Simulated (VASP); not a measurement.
# Gap, carriers and strain in CdCl2 (P-1), part 2 of 3

Aim: the gap of CdCl2, the masses at its band edges and their response to strain. The start is a computed cell from the Materials Project.

VASP 6.6.1, plane waves and PAW; the level of theory is named at each step.

So far, least gap on mesh and path (eV): 3.40 in steps 3, 5 and 8.

### 9. Strained cell, atoms relaxed, strain hydrostatic -0.5 %

Strain can move atoms inside the cell where symmetry leaves them free, so a relaxation comes before the gap is read.

File INCAR:

```
SYSTEM = CdCl2
PREC = Accurate
ENCUT = 400
EDIFF = 1E-06
NELM = 100
ISMEAR = 0
SIGMA = 0.02
LREAL = .FALSE.
ALGO = Normal
GGA = CA
NBANDS = 19
LORBIT = 11
LWAVE = .FALSE.
LCHARG = .FALSE.
KPAR = 4
IBRION = 2
NSW = 30
ISIF = 2
EDIFFG = -0.003
```

File POSCAR:

```
CdCl2
1.0
    3.8383299100      0.0000000000      0.0000000000
    1.9065991000      3.3316331250      0.0000000000
    0.6414506300      0.4687405200      6.1346257350
Cd Cl
1 2
Direct
    0.5000000000      0.5000000000      0.0000000000
    0.8119801272      0.8019492621      0.2241240807
    0.1880198728      0.1980507379      0.7758759193
```

File KPOINTS:

```
Automatic mesh
0
Gamma
8 8 6
0 0 0
```

PAW data sets: Cd and Cl (LDA family, release 64).

The run is started by

```console
mpirun -np 4 vasp_std
```

Wall time 37 s (4 MPI ranks of Intel Xeon 6975P-C (Granite Rapids), shared host); peak memory 1.1 GiB.

Step by step:

```csv
step,energy less that of the first step (eV),largest force (eV/Å)
1,0.0000,0.1067
2,-0.0009,0.0740
3,-0.0018,0.0031
4,-0.0018,0.0026
```

The atoms that moved most (Å):

```csv
atom,dx,dy,dz,length
Cl3,0.000,-0.001,-0.017,0.017
Cl2,0.000,0.001,0.017,0.017
```

The relaxed structure:

```
Cd Cl
1.0
     3.83833    0.00000    0.00000
     1.90660    3.33163    0.00000
     0.64145    0.46874    6.13463
Cd Cl
1 2
Direct
  0.50000 0.50000 0.00000
  0.81157 0.80171 0.22691
  0.18843 0.19829 0.77309
```

Numbers from this step:

```yaml
scf_cycles: 27
bands: 19
free_energy_toten: -9.204 eV
fermi_energy: -0.7555 eV
pressure: -1.654 GPa
gap_on_the_k_mesh: 3.421 eV
least_direct_gap_on_the_k_mesh: 3.473 eV
```

The relaxation ends 0.6 meV an atom lower, with a largest force of 0.0026 eV/Å.

### 10. Bands of the strained cell, strain hydrostatic -0.5 %

The gap is read at the strained, relaxed geometry.

INCAR: that of step 9 with these lines changed.

```diff
@@ -10,3 +10,3 @@
 GGA = CA
-NBANDS = 19
+NBANDS = 26
 LORBIT = 11
@@ -15,5 +15,2 @@
 KPAR = 4
-IBRION = 2
-NSW = 30
 ISIF = 2
-EDIFFG = -0.003
```

File POSCAR:

```
CdCl2
1.0
    3.8383299100      0.0000000000      0.0000000000
    1.9065991000      3.3316331250      0.0000000000
    0.6414506300      0.4687405200      6.1346257350
Cd Cl
1 2
Direct
    0.5000000000      0.5000000000      0.0000000000
    0.8115738913      0.8017100674      0.2269117227
    0.1884261087      0.1982899326      0.7730882773
```

KPOINTS is that of step 9.

File KPOINTS_OPT:

```
Line mode
16
Line-mode
Reciprocal
  0.00000000   0.00000000   0.50000000 X
  0.00000000   0.00000000   0.00000000 GAMMA

  0.00000000   0.00000000   0.00000000 GAMMA
  0.50000000   0.00000000   0.00000000 Y

  0.50000000   0.00000000   0.50000000 L
  0.00000000   0.00000000   0.00000000 GAMMA

  0.00000000   0.00000000   0.00000000 GAMMA
  0.00000000   0.50000000   0.00000000 Z

  0.00000000   0.50000000   0.50000000 N
  0.00000000   0.00000000   0.00000000 GAMMA

  0.00000000   0.00000000   0.00000000 GAMMA
  0.50000000   0.50000000   0.00000000 M

  0.50000000   0.50000000   0.50000000 R
  0.00000000   0.00000000   0.00000000 GAMMA
```

The run is started by

```console
mpirun -np 4 vasp_std
```

Elapsed: 32 s, on 4 MPI ranks; peak memory 1.7 GiB; 2.1 min of CPU time.

This step gave:

```
SCF cycles                        : 13
bands                             : 26
Fermi energy                      : -0.8083 eV
pressure                          : -1.643 GPa
least gap on mesh and path        : 3.421 eV
least direct gap on mesh and path : 3.473 eV
```

The electronic bands at the labelled points (eV, zero at the valence-band top; v1 is the highest filled band, c1 the lowest empty one):

```csv
point,v4,v3,v2,v1,c1,c2,c3,c4
X,-0.75,-0.67,-0.07,-0.02,4.33,5.82,8.97,8.98
0.53 of the way,-0.69,-0.63,-0.07,-0.06,3.82,5.93,8.97,9.01
Γ,-0.65,-0.27,-0.13,-0.05,3.42,5.97,8.97,9.07
0.47 of the way,-1.12,-1.04,-0.22,-0.07,4.73,6.97,8.02,9.65
Y,-1.65,-1.53,-0.33,-0.06,4.86,6.99,9.00,9.65
jump to L,-1.61,-1.12,-0.19,-0.07,4.59,6.64,9.34,9.38
0.47 of the way,-1.22,-1.15,-0.18,-0.09,4.97,6.59,8.47,9.67
Γ,-0.65,-0.27,-0.13,-0.05,3.42,5.97,8.97,9.07
0.47 of the way,-1.12,-1.04,-0.23,-0.07,4.74,6.99,8.01,9.66
Z,-1.65,-1.51,-0.38,-0.06,4.87,7.04,9.03,9.64
jump to N,-1.60,-1.15,-0.17,-0.05,4.58,6.60,9.35,9.36
0.53 of the way,-1.12,-1.03,-0.17,-0.08,4.82,6.68,8.15,9.63
Γ,-0.65,-0.27,-0.13,-0.05,3.42,5.97,8.97,9.07
0.53 of the way,-1.25,-1.13,-0.11,-0.06,4.82,6.71,8.30,9.63
M,-1.69,-1.51,-0.05,-0.02,4.66,6.66,8.61,9.53
jump to R,-1.59,-1.13,-0.42,-0.19,4.75,7.03,8.91,9.77
0.53 of the way,-1.08,-1.00,-0.36,-0.15,4.67,7.11,8.03,9.58
Γ,-0.65,-0.27,-0.13,-0.05,3.42,5.97,8.97,9.07
```

Of the projections kept (Cd, Cl), the largest for each band there; the rest of the weight can lie on other orbitals:

```csv
point,v4,v3,v2,v1,c1,c2,c3,c4
X,Cl 0.97,Cl 0.97,Cl 0.85,Cl 0.85,Cl 0.54,Cd 0.57,Cd 0.94,Cd 0.93
Γ,Cl 0.97,Cl 0.99,Cl 0.85,Cl 0.85,Cd 0.51,Cd 0.70,Cd 0.92,Cd 0.93
Y,Cl 0.93,Cl 0.95,Cl 0.88,Cl 0.87,Cd 0.63,Cd 0.57,Cd 0.55,Cd 0.66
L,Cl 0.93,Cl 0.95,Cl 0.88,Cl 0.88,Cd 0.64,Cd 0.52,Cd 0.78,Cd 0.83
Γ,Cl 0.97,Cl 0.99,Cl 0.85,Cl 0.85,Cd 0.51,Cd 0.70,Cd 0.92,Cd 0.93
Z,Cl 0.93,Cl 0.95,Cl 0.88,Cl 0.87,Cd 0.63,Cd 0.57,Cd 0.55,Cd 0.68
```

Between step 8 and this run (strain hydrostatic -0.5 %) the value for the least gap on mesh and path moves from 3.40 eV to 3.42 eV.

### 11. Strained cell, atoms relaxed, strain hydrostatic 0.5 %

INCAR: that of step 10 with these lines changed.

```diff
@@ -10,3 +10,3 @@
 GGA = CA
-NBANDS = 26
+NBANDS = 19
 LORBIT = 11
@@ -15,2 +15,5 @@
 KPAR = 4
+IBRION = 2
+NSW = 30
 ISIF = 2
+EDIFFG = -0.003
```

File POSCAR:

```
CdCl2
1.0
    3.8769060900      0.0000000000      0.0000000000
    1.9257609000      3.3651168750      0.0000000000
    0.6478973700      0.4734514800      6.1962802650
Cd Cl
1 2
Direct
    0.5000000000      0.5000000000      0.0000000000
    0.8119801272      0.8019492621      0.2241240807
    0.1880198728      0.1980507379      0.7758759193
```

KPOINTS is that of step 10.

The run is started by

```console
mpirun -np 4 vasp_std
```

Run time: 45 s. Hardware: 4 MPI ranks; peak memory 1.1 GiB.

Step by step:

```csv
step,energy less that of the first step (eV),largest force (eV/Å)
1,0.0000,0.1040
2,-0.0009,0.0746
3,-0.0018,0.0178
4,-0.0019,0.0022
```

The atoms that moved most (Å):

```csv
atom,dx,dy,dz,length
Cl3,0.000,0.000,0.018,0.018
Cl2,0.000,0.000,-0.018,0.018
```

Final coordinates:

```cif
data_structure
_symmetry_space_group_name_H-M 'P 1'
_symmetry_Int_Tables_number 1
_cell_length_a 3.8769
_cell_length_b 3.8772
_cell_length_c 6.2480
_cell_angle_alpha 83.265
_cell_angle_beta 84.048
_cell_angle_gamma 60.219
_cell_volume 80.84
loop_
_atom_site_label
_atom_site_type_symbol
_atom_site_fract_x
_atom_site_fract_y
_atom_site_fract_z
_atom_site_occupancy
Cd1 Cd 0.50000 0.50000 0.00000 1
Cl2 Cl 0.81209 0.80243 0.22123 1
Cl3 Cl 0.18791 0.19757 0.77877 1
```

The relaxation ends 0.6 meV an atom lower, with a largest force of 0.0022 eV/Å.

### 12. Bands of the strained cell, strain hydrostatic 0.5 %

INCAR: that of step 11 with these lines changed.

```diff
@@ -10,3 +10,3 @@
 GGA = CA
-NBANDS = 19
+NBANDS = 26
 LORBIT = 11
@@ -15,5 +15,2 @@
 KPAR = 4
-IBRION = 2
-NSW = 30
 ISIF = 2
-EDIFFG = -0.003
```

File POSCAR:

```
CdCl2
1.0
    3.8769060900      0.0000000000      0.0000000000
    1.9257609000      3.3651168750      0.0000000000
    0.6478973700      0.4734514800      6.1962802650
Cd Cl
1 2
Direct
    0.5000000000      0.5000000000      0.0000000000
    0.8120945180      0.8024340655      0.2212300495
    0.1879054820      0.1975659345      0.7787699505
```

KPOINTS is that of step 11.

KPOINTS_OPT is that of step 10.

The run is started by

```console
mpirun -np 4 vasp_std
```

Wall time 38 s (4 MPI ranks); peak memory 1.8 GiB; 2.5 min of CPU time.

The run ends at a pressure of -2.03 GPa, with forces up to 0.0021 eV/Å.

### 13. Strained cell, atoms relaxed, strain along x -0.5 %

INCAR: that of step 12 with these lines changed.

```diff
@@ -10,3 +10,3 @@
 GGA = CA
-NBANDS = 26
+NBANDS = 19
 LORBIT = 11
@@ -15,2 +15,5 @@
 KPAR = 4
+IBRION = 2
+NSW = 30
 ISIF = 2
+EDIFFG = -0.003
```

File POSCAR:

```
CdCl2
1.0
    3.8383299100      0.0000000000      0.0000000000
    1.9065991000      3.3483750000      0.0000000000
    0.6414506300      0.4710960000      6.1654530000
Cd Cl
1 2
Direct
    0.5000000000      0.5000000000      0.0000000000
    0.8119801272      0.8019492621      0.2241240807
    0.1880198728      0.1980507379      0.7758759193
```

KPOINTS is that of step 12.

The run is started by

```console
mpirun -np 4 vasp_std
```

Run time: 34 s. Hardware: 4 MPI ranks; peak memory 1.1 GiB.

Hardly anything moved in the relaxation; the energy changed by under 0.2 meV an atom.

### 14. Bands of the strained cell, strain along x -0.5 %

INCAR: that of step 13 with these lines changed.

```diff
@@ -10,3 +10,3 @@
 GGA = CA
-NBANDS = 19
+NBANDS = 26
 LORBIT = 11
@@ -15,5 +15,2 @@
 KPAR = 4
-IBRION = 2
-NSW = 30
 ISIF = 2
-EDIFFG = -0.003
```

File POSCAR:

```
CdCl2
1.0
    3.8383299100      0.0000000000      0.0000000000
    1.9065991000      3.3483750000      0.0000000000
    0.6414506300      0.4710960000      6.1654530000
Cd Cl
1 2
Direct
    0.5000000000      0.5000000000      0.0000000000
    0.8117312229      0.8020330021      0.2249102327
    0.1882687771      0.1979669979      0.7750897673
```

KPOINTS is that of step 13.

KPOINTS_OPT is that of step 12.

The run is started by

```console
mpirun -np 4 vasp_std
```

The job ended after 34 s (4 MPI ranks; peak memory 1.8 GiB; 2.2 min of CPU time).

Electronic bands along the path, in eV, zero at the valence-band top; v1 is the highest filled band, c1 the lowest empty one:

```csv
point,v4,v3,v2,v1,c1,c2,c3,c4
X,-0.74,-0.67,-0.07,-0.02,4.30,5.82,8.93,8.98
0.53 of the way,-0.68,-0.61,-0.08,-0.06,3.81,5.93,8.93,9.02
Γ,-0.65,-0.26,-0.12,-0.05,3.42,5.96,8.93,9.07
0.53 of the way,-1.22,-1.17,-0.22,-0.07,4.88,6.90,8.30,9.69
Y,-1.65,-1.50,-0.31,-0.06,4.85,6.99,9.02,9.66
jump to L,-1.62,-1.10,-0.18,-0.07,4.59,6.65,9.37,9.39
0.53 of the way,-1.12,-1.01,-0.19,-0.08,4.83,6.65,8.18,9.61
Γ,-0.65,-0.26,-0.12,-0.05,3.42,5.96,8.93,9.07
0.47 of the way,-1.11,-1.03,-0.22,-0.05,4.73,6.99,7.97,9.67
Z,-1.63,-1.48,-0.36,-0.05,4.88,7.07,9.06,9.69
jump to N,-1.59,-1.14,-0.15,-0.04,4.60,6.64,9.37,9.40
0.47 of the way,-1.20,-1.12,-0.15,-0.07,4.94,6.60,8.42,9.69
Γ,-0.65,-0.26,-0.12,-0.05,3.42,5.96,8.93,9.07
0.47 of the way,-1.14,-0.95,-0.13,-0.07,4.68,6.76,8.05,9.56
M,-1.69,-1.46,-0.05,-0.02,4.66,6.66,8.63,9.53
jump to R,-1.60,-1.11,-0.40,-0.18,4.74,7.03,8.95,9.78
0.47 of the way,-1.18,-1.08,-0.37,-0.15,4.76,7.16,8.28,9.43
Γ,-0.65,-0.26,-0.12,-0.05,3.42,5.96,8.93,9.07
```

Of the projections kept (Cd, Cl), the largest for each band there; the rest of the weight can lie on other orbitals:

```csv
point,v4,v3,v2,v1,c1,c2,c3,c4
X,Cl 0.97,Cl 0.97,Cl 0.85,Cl 0.85,Cl 0.54,Cd 0.57,Cd 0.93,Cd 0.93
Γ,Cl 0.97,Cl 0.99,Cl 0.85,Cl 0.85,Cd 0.51,Cd 0.70,Cd 0.92,Cd 0.92
Y,Cl 0.93,Cl 0.95,Cl 0.88,Cl 0.87,Cd 0.63,Cd 0.57,Cd 0.55,Cd 0.67
L,Cl 0.93,Cl 0.95,Cl 0.88,Cl 0.88,Cd 0.64,Cd 0.53,Cd 0.78,Cd 0.83
Γ,Cl 0.97,Cl 0.99,Cl 0.85,Cl 0.85,Cd 0.51,Cd 0.70,Cd 0.92,Cd 0.92
Z,Cl 0.93,Cl 0.95,Cl 0.88,Cl 0.87,Cd 0.62,Cd 0.57,Cd 0.55,Cd 0.67
```

Between step 8 and this run (strain along x -0.5 %) the value for the least gap on mesh and path moves from 3.40 eV to 3.42 eV.

### 15. Strained cell, atoms relaxed, strain along x 0.5 %

INCAR: that of step 14 with these lines changed.

```diff
@@ -10,3 +10,3 @@
 GGA = CA
-NBANDS = 26
+NBANDS = 19
 LORBIT = 11
@@ -15,2 +15,5 @@
 KPAR = 4
+IBRION = 2
+NSW = 30
 ISIF = 2
+EDIFFG = -0.003
```

File POSCAR:

```
CdCl2
1.0
    3.8769060900      0.0000000000      0.0000000000
    1.9257609000      3.3483750000      0.0000000000
    0.6478973700      0.4710960000      6.1654530000
Cd Cl
1 2
Direct
    0.5000000000      0.5000000000      0.0000000000
    0.8119801272      0.8019492621      0.2241240807
    0.1880198728      0.1980507379      0.7758759193
```

KPOINTS is that of step 14.

The run is started by

```console
mpirun -np 4 vasp_std
```

Run time: 32 s. Hardware: 4 MPI ranks; peak memory 1.1 GiB; 2.1 min of CPU time.

Step by step:

```csv
step,energy less that of the first step (eV),largest force (eV/Å)
1,0.0000,0.0332
2,-0.0001,0.0236
3,-0.0002,0.0017
```

Final coordinates:

```
Cd Cl
1.0
     3.87691    0.00000    0.00000
     1.92576    3.34837    0.00000
     0.64790    0.47110    6.16545
Cd Cl
1 2
Direct
  0.50000 0.50000 0.00000
  0.81193 0.80214 0.22322
  0.18807 0.19786 0.77678
```

From the first step to the last the energy fell by 0.000 eV, and the largest move was 0.006 Å (Cl3 and 1 other atom alike).

### 16. Bands of the strained cell, strain along x 0.5 %

INCAR: that of step 15 with these lines changed.

```diff
@@ -10,3 +10,3 @@
 GGA = CA
-NBANDS = 19
+NBANDS = 26
 LORBIT = 11
@@ -15,5 +15,2 @@
 KPAR = 4
-IBRION = 2
-NSW = 30
 ISIF = 2
-EDIFFG = -0.003
```

File POSCAR:

```
CdCl2
1.0
    3.8769060900      0.0000000000      0.0000000000
    1.9257609000      3.3483750000      0.0000000000
    0.6478973700      0.4710960000      6.1654530000
Cd Cl
1 2
Direct
    0.5000000000      0.5000000000      0.0000000000
    0.8119286094      0.8021447190      0.2232241320
    0.1880713906      0.1978552810      0.7767758680
```

KPOINTS is that of step 15.

File KPOINTS_OPT:

```
Line mode
16
Line-mode
Reciprocal
  0.50000000   0.00000000   0.00000000 X
  0.00000000   0.00000000   0.00000000 GAMMA

  0.00000000   0.00000000   0.00000000 GAMMA
  0.00000000   0.00000000   0.50000000 Y

  0.50000000   0.00000000   0.50000000 L
  0.00000000   0.00000000   0.00000000 GAMMA

  0.00000000   0.00000000   0.00000000 GAMMA
 -0.50000000  -0.50000000  -0.50000000 Z

  0.00000000  -0.50000000  -0.50000000 N
  0.00000000   0.00000000   0.00000000 GAMMA

  0.00000000   0.00000000   0.00000000 GAMMA
 -0.50000000  -0.50000000   0.00000000 M

  0.00000000  -0.50000000   0.00000000 R
  0.00000000   0.00000000   0.00000000 GAMMA
```

The run is started by

```console
mpirun -np 4 vasp_std
```

Wall time 35 s (4 MPI ranks); peak memory 1.8 GiB.

The run ends at a pressure of -1.94 GPa, with forces up to 0.0017 eV/Å.

### 17. Strained cell, atoms relaxed

INCAR: that of step 16 with these lines changed.

```diff
@@ -10,3 +10,3 @@
 GGA = CA
-NBANDS = 26
+NBANDS = 19
 LORBIT = 11
@@ -15,2 +15,5 @@
 KPAR = 4
+IBRION = 2
+NSW = 30
 ISIF = 2
+EDIFFG = -0.003
```

File POSCAR:

```
CdCl2
1.0
    3.8576180000      0.0000000000      0.0000000000
    1.9161800000      3.3316331250      0.0000000000
    0.6446740000      0.4687405200      6.1654530000
Cd Cl
1 2
Direct
    0.5000000000      0.5000000000      0.0000000000
    0.8119801272      0.8019492621      0.2241240807
    0.1880198728      0.1980507379      0.7758759193
```

KPOINTS is that of step 16.

The run is started by

```console
mpirun -np 4 vasp_std
```

It took 36 s on 4 MPI ranks; peak memory 1.2 GiB; 2.4 min of CPU time.

### 18. Bands of the strained cell

INCAR: that of step 17 with these lines changed.

```diff
@@ -10,3 +10,3 @@
 GGA = CA
-NBANDS = 19
+NBANDS = 26
 LORBIT = 11
@@ -15,5 +15,2 @@
 KPAR = 4
-IBRION = 2
-NSW = 30
 ISIF = 2
-EDIFFG = -0.003
```

File POSCAR:

```
CdCl2
1.0
    3.8576180000      0.0000000000      0.0000000000
    1.9161800000      3.3316331250      0.0000000000
    0.6446740000      0.4687405200      6.1654530000
Cd Cl
1 2
Direct
    0.5000000000      0.5000000000      0.0000000000
    0.8118105484      0.8018819955      0.2248979981
    0.1881894516      0.1981180045      0.7751020019
```

KPOINTS is that of step 17.

KPOINTS_OPT is that of step 16.

The run is started by

```console
mpirun -np 4 vasp_std
```

Elapsed: 36 s, on 4 MPI ranks; peak memory 1.8 GiB; 2.3 min of CPU time.

Electronic bands along the path, in eV, zero at the valence-band top; v1 is the highest filled band, c1 the lowest empty one:

```csv
point,v4,v3,v2,v1,c1,c2,c3,c4
X,-1.64,-1.50,-0.31,-0.06,4.86,7.01,9.02,9.67
0.47 of the way,-1.22,-1.17,-0.22,-0.06,4.88,6.92,8.28,9.71
Γ,-0.65,-0.26,-0.12,-0.06,3.42,5.96,8.96,9.03
0.53 of the way,-0.69,-0.69,-0.07,-0.06,3.89,5.91,8.94,8.99
Y,-0.74,-0.68,-0.08,-0.02,4.30,5.81,8.92,8.99
jump to L,-1.60,-1.11,-0.18,-0.07,4.60,6.67,9.38,9.39
0.47 of the way,-1.21,-1.12,-0.18,-0.08,4.96,6.59,8.46,9.67
Γ,-0.65,-0.26,-0.12,-0.06,3.42,5.96,8.96,9.03
0.47 of the way,-1.08,-0.98,-0.35,-0.14,4.66,7.10,8.00,9.57
Z,-1.59,-1.12,-0.40,-0.17,4.75,7.05,8.94,9.78
jump to N,-1.62,-1.13,-0.16,-0.05,4.58,6.61,9.36,9.39
0.47 of the way,-1.22,-1.11,-0.16,-0.09,4.93,6.58,8.46,9.65
Γ,-0.65,-0.26,-0.12,-0.06,3.42,5.96,8.96,9.03
0.53 of the way,-1.24,-1.11,-0.11,-0.06,4.81,6.71,8.29,9.64
M,-1.68,-1.47,-0.04,-0.02,4.67,6.68,8.63,9.56
jump to R,-1.66,-1.47,-0.36,-0.07,4.85,7.02,9.05,9.63
0.53 of the way,-1.13,-1.02,-0.22,-0.07,4.73,6.96,8.01,9.62
Γ,-0.65,-0.26,-0.12,-0.06,3.42,5.96,8.96,9.03
```

Of the projections kept (Cd, Cl), the largest for each band there; the rest of the weight can lie on other orbitals:

```csv
point,v4,v3,v2,v1,c1,c2,c3,c4
X,Cl 0.93,Cl 0.95,Cl 0.88,Cl 0.87,Cd 0.63,Cd 0.57,Cd 0.55,Cd 0.65
Γ,Cl 0.97,Cl 0.99,Cl 0.85,Cl 0.85,Cd 0.51,Cd 0.70,Cd 0.92,Cd 0.92
Y,Cl 0.97,Cl 0.97,Cl 0.85,Cl 0.85,Cl 0.54,Cd 0.57,Cd 0.93,Cd 0.93
L,Cl 0.93,Cl 0.95,Cl 0.88,Cl 0.88,Cd 0.64,Cd 0.52,Cd 0.78,Cd 0.83
Γ,Cl 0.97,Cl 0.99,Cl 0.85,Cl 0.85,Cd 0.51,Cd 0.70,Cd 0.92,Cd 0.92
Z,Cl 0.92,Cl 0.95,Cl 0.88,Cl 0.87,Cd 0.62,Cd 0.50,Cd 0.96,Cd 0.56
```

For the least gap on mesh and path, step 8 gave 3.40 eV; this run, with strain along y -0.5 %, gives 3.42 eV.

### 19. Strained cell, atoms relaxed

INCAR: that of step 18 with these lines changed.

```diff
@@ -10,3 +10,3 @@
 GGA = CA
-NBANDS = 26
+NBANDS = 19
 LORBIT = 11
@@ -15,2 +15,5 @@
 KPAR = 4
+IBRION = 2
+NSW = 30
 ISIF = 2
+EDIFFG = -0.003
```

File POSCAR:

```
CdCl2
1.0
    3.8576180000      0.0000000000      0.0000000000
    1.9161800000      3.3651168750      0.0000000000
    0.6446740000      0.4734514800      6.1654530000
Cd Cl
1 2
Direct
    0.5000000000      0.5000000000      0.0000000000
    0.8119801272      0.8019492621      0.2241240807
    0.1880198728      0.1980507379      0.7758759193
```

KPOINTS is that of step 18.

The run is started by

```console
mpirun -np 4 vasp_std
```

Run time: 34 s. Hardware: 4 MPI ranks; peak memory 1.1 GiB.

(Continued in part 3 of 3.)

[Lines on the potential files, build, host, timing and source positions are cut from VASP's logs without a mark.]

[Logs are printed without paths, hosts, clocks, repeated set-up lines and the standing remarks that a program may print on its own settings, such as how far it seeks lower states.]

[Hosts, paths, dates, database ids (printed as entryN), source tags and the programs' standing remarks are cut or masked in the printed files.]

[In band tables of VASP the shares of atoms and orbitals are scaled to a sum of 1 inside the atoms' spheres.]

[Gaps and slopes under strain along one axis are those of the sampled path and mesh points; where strain splits equal valleys, another of them can be the edge.]
